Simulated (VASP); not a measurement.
# Band-edge properties of SnSe2, part 2 of 10

Wanted: where the band edges of SnSe2 lie, how heavy the carriers are and how strain moves the gap. The start is a cell from a database of measured crystal structures.

VASP 6.6.1, plane waves and PAW; the level of theory is named at each step.

So far, least gap on mesh and path (eV): step 3 (bands on a dense mesh) 0.492.

## 4. Bands with spin-orbit coupling

This step: PBE, spin-orbit coupling; plane waves and PAW (Sn_d, Se) (VASP 6.6.1).

Spin-orbit coupling can split and shift the band edges, more so for heavy elements, so the bands are solved again with spinors.

Contents of INCAR:

```
SYSTEM = SnSe2
PREC = Accurate
ENCUT = 400
EDIFF = 1E-06
NELM = 100
ISMEAR = 0
SIGMA = 0.02
LREAL = .FALSE.
ALGO = Normal
GGA = PE
LNONCOLLINEAR = .TRUE.
MAGMOM = 0 0 0 0 0 0 0 0 0
NBANDS = 38
GGA_COMPAT = .FALSE.
LASPH = .TRUE.
LSORBIT = .TRUE.
LORBIT = 11
LWAVE = .FALSE.
LCHARG = .FALSE.
KPAR = 4
ISIF = 2
```

Contents of POSCAR:

```
SnSe2
1.0
    3.8110000810      0.0000000000      0.0000000000
   -1.9055000400      3.3004228840      0.0000000000
    0.0000000000      0.0000000000      6.1360000000
Sn Se
1 2
Direct
    0.0000000000      0.0000000000      0.0000000000
    0.3333333330      0.6666666670      0.2616983547
    0.6666666670      0.3333333330      0.7383016453
```

Contents of KPOINTS:

```
Automatic mesh
0
Gamma
8 8 6
0 0 0
```

Contents of KPOINTS_OPT:

```
Line mode
16
Line-mode
Reciprocal
  0.00000000   0.00000000   0.00000000 GAMMA
  0.50000000   0.00000000   0.00000000 M

  0.50000000   0.00000000   0.00000000 M
  0.33333333   0.33333333   0.00000000 K

  0.33333333   0.33333333   0.00000000 K
  0.00000000   0.00000000   0.00000000 GAMMA

  0.00000000   0.00000000   0.00000000 GAMMA
  0.00000000   0.00000000   0.50000000 A

  0.00000000   0.00000000   0.50000000 A
  0.50000000   0.00000000   0.50000000 L

  0.50000000   0.00000000   0.50000000 L
  0.33333333   0.33333333   0.50000000 H

  0.33333333   0.33333333   0.50000000 H
  0.00000000   0.00000000   0.50000000 A

  0.50000000   0.00000000   0.50000000 L
  0.50000000   0.00000000   0.00000000 M

  0.33333333   0.33333333   0.00000000 K
  0.33333333   0.33333333   0.50000000 H
```

Potentials, in the order of the species: Sn_d and Se (PBE family, release 64).

Launch:

```console
> mpirun -np 4 vasp_ncl
```

The program printed:

```text
[... set-up lines as in an earlier step ...]
 entering main loop
       N       E                     dE             d eps       ncg     rms          rms(c)
DAV:   1     0.228575342005E+03    0.22858E+03   -0.99768E+03  3968   0.134E+03
DAV:   2     0.223307931094E+02   -0.20624E+03   -0.19584E+03  3932   0.396E+02
DAV:   3    -0.105213174653E+02   -0.32852E+02   -0.31910E+02  4566   0.143E+02
DAV:   4    -0.121063892191E+02   -0.15851E+01   -0.15740E+01  4554   0.346E+01
DAV:   5    -0.121452113465E+02   -0.38822E-01   -0.38811E-01  5202   0.561E+00    0.501E+00
DAV:   6    -0.119120360561E+02    0.23318E+00   -0.29984E-01  5476   0.756E+00    0.321E+00
DAV:   7    -0.118971708257E+02    0.14865E-01   -0.14618E-01  4350   0.241E+00    0.122E+00
DAV:   8    -0.118973413730E+02   -0.17055E-03   -0.80033E-03  4846   0.843E-01    0.602E-01
DAV:   9    -0.118977107485E+02   -0.36938E-03   -0.12575E-03  4474   0.300E-01    0.162E-01
DAV:  10    -0.118978924101E+02   -0.18166E-03   -0.26976E-04  4600   0.167E-01    0.536E-02
DAV:  11    -0.118979146478E+02   -0.22238E-04   -0.91955E-05  4470   0.629E-02    0.190E-02
DAV:  12    -0.118979286204E+02   -0.13973E-04   -0.24022E-05  4008   0.324E-02    0.712E-03
DAV:  13    -0.118979288278E+02   -0.20745E-06   -0.10474E-06  3862   0.767E-03
   1 F= -.11897929E+02 E0= -.11897929E+02  d E =-.163937E-27  mag=    -0.0000    -0.0000    -0.0000
 Start KPOINTS_OPT (optional k-point list driver)
k-point batch [1-50\144]
       N       E                     dE             ncg
DAV:   1     0.265584828700E+04   -0.19740E+05     4012
DAV:   2    -0.751506326004E+04   -0.10171E+05     3970
DAV:   3    -0.911959372608E+04   -0.16045E+04     4640
DAV:   4    -0.919552737174E+04   -0.75934E+02     4474
DAV:   5    -0.919747913039E+04   -0.19518E+01     5394
DAV:   6    -0.919751693567E+04   -0.37805E-01     4890
DAV:   7    -0.919751864703E+04   -0.17114E-02     5542
DAV:   8    -0.919751866887E+04   -0.21838E-04     4130
DAV:   9    -0.919751866959E+04   -0.71619E-06     2938
[...]
k-point batch [101-144\144]
       N       E                     dE             ncg
DAV:   1     0.710994390575E+04   -0.26441E+05     3556
DAV:   2    -0.197077298166E+04   -0.90807E+04     3524
DAV:   3    -0.336437306879E+04   -0.13936E+04     3986
DAV:   4    -0.342905012701E+04   -0.64677E+02     3992
DAV:   5    -0.343067019708E+04   -0.16201E+01     4686
DAV:   6    -0.343070071880E+04   -0.30522E-01     4236
DAV:   7    -0.343070244343E+04   -0.17246E-02     4922
DAV:   8    -0.343070245726E+04   -0.13834E-04     3686
DAV:   9    -0.343070245762E+04   -0.35645E-06     2542
```

Elapsed: 1.8 min, on 4 MPI ranks of AMD EPYC 9R45, shared host; peak memory 1.8 GiB; 5.9 min of CPU time.

Parts of OUTCAR (step 4):

```text
The static configuration has the point symmetry D_3d.

 Found     50 irreducible k-points:

   k-points           NKPTS =     50   k-points in BZ     NKDIM =     50   number of bands    NBANDS=     38

   NELECT =      26.0000    total number of electrons

 E-fermi :   4.4361

 k-point     1 :       0.0000    0.0000    0.0000
  band No.  band energies     occupation
    ...
     22       3.8639      1.00000
     23       4.0336      1.00000
     24       4.0336      1.00000
     25       4.1656      1.00000
     26       4.1656      1.00000
     27       5.1771      0.00000
     28       5.1771      0.00000
     29       7.3215      0.00000
     30       7.3215      0.00000
     31       8.6956      0.00000
    ...

 k-point     2 :       0.1250   -0.0000    0.0000
  band No.  band energies     occupation
    ...
     22       3.2331      1.00000
     23       4.0706      1.00000
     24       4.0706      1.00000
     25       4.2873      1.00000
     26       4.2873      1.00000
     27       6.2049      0.00000
     28       6.2049      0.00000
     29       7.9023      0.00000
     30       7.9023      0.00000
     31       8.6080      0.00000
    ...

  Total        1.4815151      1.4815151      0.9716471      0.0000000      0.0000000      0.0000000
  in kB       30.7554985     30.7554985     20.1708979      0.0000000      0.0000000      0.0000000
  external PRESSURE =      27.2272983 kB  Pullay stress =       0.0000000 kB

 POSITION                                       TOTAL-FORCE (eV/Angst)
 -----------------------------------------------------------------------------------
      0.00000      0.00000      0.00000         0.000000      0.000000      0.000000
     -0.00000      2.20028      1.60578         0.000000     -0.000000      0.003179
      1.90550      1.10014      4.53022        -0.000000      0.000000     -0.003179
 -----------------------------------------------------------------------------------
    total drift:                                0.000000      0.000000      0.000000

  FREE ENERGIE OF THE ION-ELECTRON SYSTEM (eV)
  ---------------------------------------------------
  free  energy   TOTEN  =       -11.8979288278 eV

  energy  without entropy=      -11.8979288278  energy(sigma->0) =      -11.89792883

 Spin-Orbit-Coupling matrix elements
 Ion:    1  E_soc:     -0.0902652
 Ion:    2  E_soc:     -0.0459724
 Ion:    3  E_soc:     -0.0459724

 total charge
# of ion       s       p       d       tot
------------------------------------------
    1        1.065   1.012  10.094  12.171
    2        1.487   2.302   0.028   3.817
    3        1.487   2.302   0.028   3.817
--------------------------------------------------
tot          4.039   5.616  10.149  19.805

 magnetization (x)
# of ion       s       p       d       tot
------------------------------------------
    1        0.000   0.000   0.000   0.000
    2       -0.000   0.000  -0.000  -0.000
    3       -0.000   0.000  -0.000  -0.000
--------------------------------------------------
tot         -0.000   0.000  -0.000  -0.000

 magnetization (y)
# of ion       s       p       d       tot
------------------------------------------
    1       -0.000   0.000  -0.000  -0.000
    2        0.000  -0.000   0.000  -0.000
    3        0.000   0.000   0.000   0.000
--------------------------------------------------
tot         -0.000   0.000   0.000   0.000

 magnetization (z)
# of ion       s       p       d       tot
------------------------------------------
    1        0.000   0.000   0.000   0.000
    2        0.000   0.000   0.000   0.000
    3        0.000   0.000   0.000   0.000
--------------------------------------------------
tot          0.000   0.000   0.000   0.000

[... 7 parts as in an earlier step ...]

[... 5 further parts left out ...]
```

LASPH is switched on together with spin-orbit coupling, so the change from the scalar run holds both.

Numbers from this step:

| Property | Result |
| --- | --- |
| electronic steps | 13 |
| bands | 38 |
| irreducible k points | 50 |
| free energy (TOTEN) | -11.90 eV |
| Fermi energy | 4.436 eV |
| pressure | 2.723 GPa |
| least gap on mesh and path | 0.5014 eV |
| least direct gap on mesh and path | 1.011 eV |
| valence top at k | 0.06667, 0.06667, 0 |
| conduction bottom at k | 0.5, 0, 0.3333 |

The spin moment in the PAW sphere vanishes on all atoms.

On-site spin-orbit energy by atom:

| atom | on-site spin-orbit energy (eV) |
| --- | --- |
| Sn1 | -0.0903 |
| Se2 | -0.0460 |
| Se3 | -0.0460 |

Electronic bands along the path, in eV, zero at the valence-band top; v1 is the highest filled band, c1 the lowest empty one:

```csv
point,v4,v3,v2,v1,c1,c2,c3,c4
Γ,-0.26,-0.26,-0.13,-0.13,0.88,0.88,3.03,3.03
0.53 of the way,-0.48,-0.48,-0.13,-0.13,1.76,1.76,3.77,3.77
M,-1.59,-1.59,-0.33,-0.33,1.14,1.14,3.57,3.57
0.47 of the way,-1.59,-1.59,-1.27,-1.27,1.22,1.22,4.85,4.85
K,-1.87,-1.87,-1.82,-1.82,0.89,0.89,6.06,6.06
0.47 of the way,-1.44,-1.44,-0.37,-0.37,1.82,1.82,4.85,4.85
Γ,-0.26,-0.26,-0.13,-0.13,0.88,0.88,3.03,3.03
0.47 of the way,-0.43,-0.43,-0.14,-0.14,1.79,1.79,3.01,3.01
A,-0.32,-0.32,-0.04,-0.04,2.51,2.51,2.89,2.89
0.53 of the way,-1.50,-1.50,-0.55,-0.55,1.35,1.35,4.42,4.42
L,-1.09,-1.09,-0.79,-0.79,0.60,0.60,3.90,3.90
0.53 of the way,-0.71,-0.71,-0.51,-0.51,1.55,1.55,4.13,4.13
H,-0.52,-0.52,-0.43,-0.43,2.18,2.18,4.11,4.11
0.47 of the way,-1.07,-1.07,-0.88,-0.88,1.97,1.97,4.38,4.38
A,-0.32,-0.32,-0.04,-0.04,2.51,2.51,2.89,2.89
jump to L,-1.09,-1.09,-0.79,-0.79,0.60,0.60,3.90,3.90
0.47 of the way,-1.04,-1.04,-0.58,-0.58,0.59,0.59,3.88,3.88
M,-1.59,-1.59,-0.33,-0.33,1.14,1.14,3.57,3.57
jump to K,-1.87,-1.87,-1.82,-1.82,0.89,0.89,6.06,6.06
0.53 of the way,-1.11,-1.11,-1.04,-1.04,1.55,1.55,4.94,4.94
H,-0.52,-0.52,-0.43,-0.43,2.18,2.18,4.11,4.11
```

Of the projections kept (Sn, Se), the largest for each band there; the rest of the weight can lie on other orbitals:

| point | v4 | v3 | v2 | v1 | c1 | c2 | c3 | c4 |
| --- | --- | --- | --- | --- | --- | --- | --- | --- |
| Γ | Se 0.92 | Se 0.92 | Se 0.85 | Se 0.85 | Se 0.58 | Se 0.58 | Sn 0.55 | Sn 0.55 |
| M | Se 0.85 | Se 0.85 | Se 0.92 | Se 0.92 | Se 0.61 | Se 0.61 | Sn 0.57 | Sn 0.57 |
| K | Se 0.92 | Se 0.92 | Se 0.93 | Se 0.93 | Se 0.58 | Se 0.58 | Se 0.62 | Se 0.62 |
| Γ | Se 0.92 | Se 0.92 | Se 0.85 | Se 0.85 | Se 0.58 | Se 0.58 | Sn 0.55 | Sn 0.55 |
| A | Se 0.92 | Se 0.92 | Se 0.92 | Se 0.92 | Se 0.62 | Se 0.62 | Sn 0.64 | Sn 0.64 |
| L | Se 0.90 | Se 0.90 | Se 0.92 | Se 0.92 | Se 0.59 | Se 0.59 | Se 0.65 | Se 0.65 |

[end of part 2 of 10]

[Lines on the potential files, build, host, timing and source positions are cut from VASP's logs without a mark.]

[Logs are printed without paths, hosts, clocks, repeated set-up lines and the standing remarks that a program may print on its own settings, such as how far it seeks lower states.]

[Hosts, paths, dates, database ids (printed as entryN), source tags and the programs' standing remarks are cut or masked in the printed files.]

[In band tables of VASP the shares of atoms and orbitals are scaled to a sum of 1 inside the atoms' spheres.]
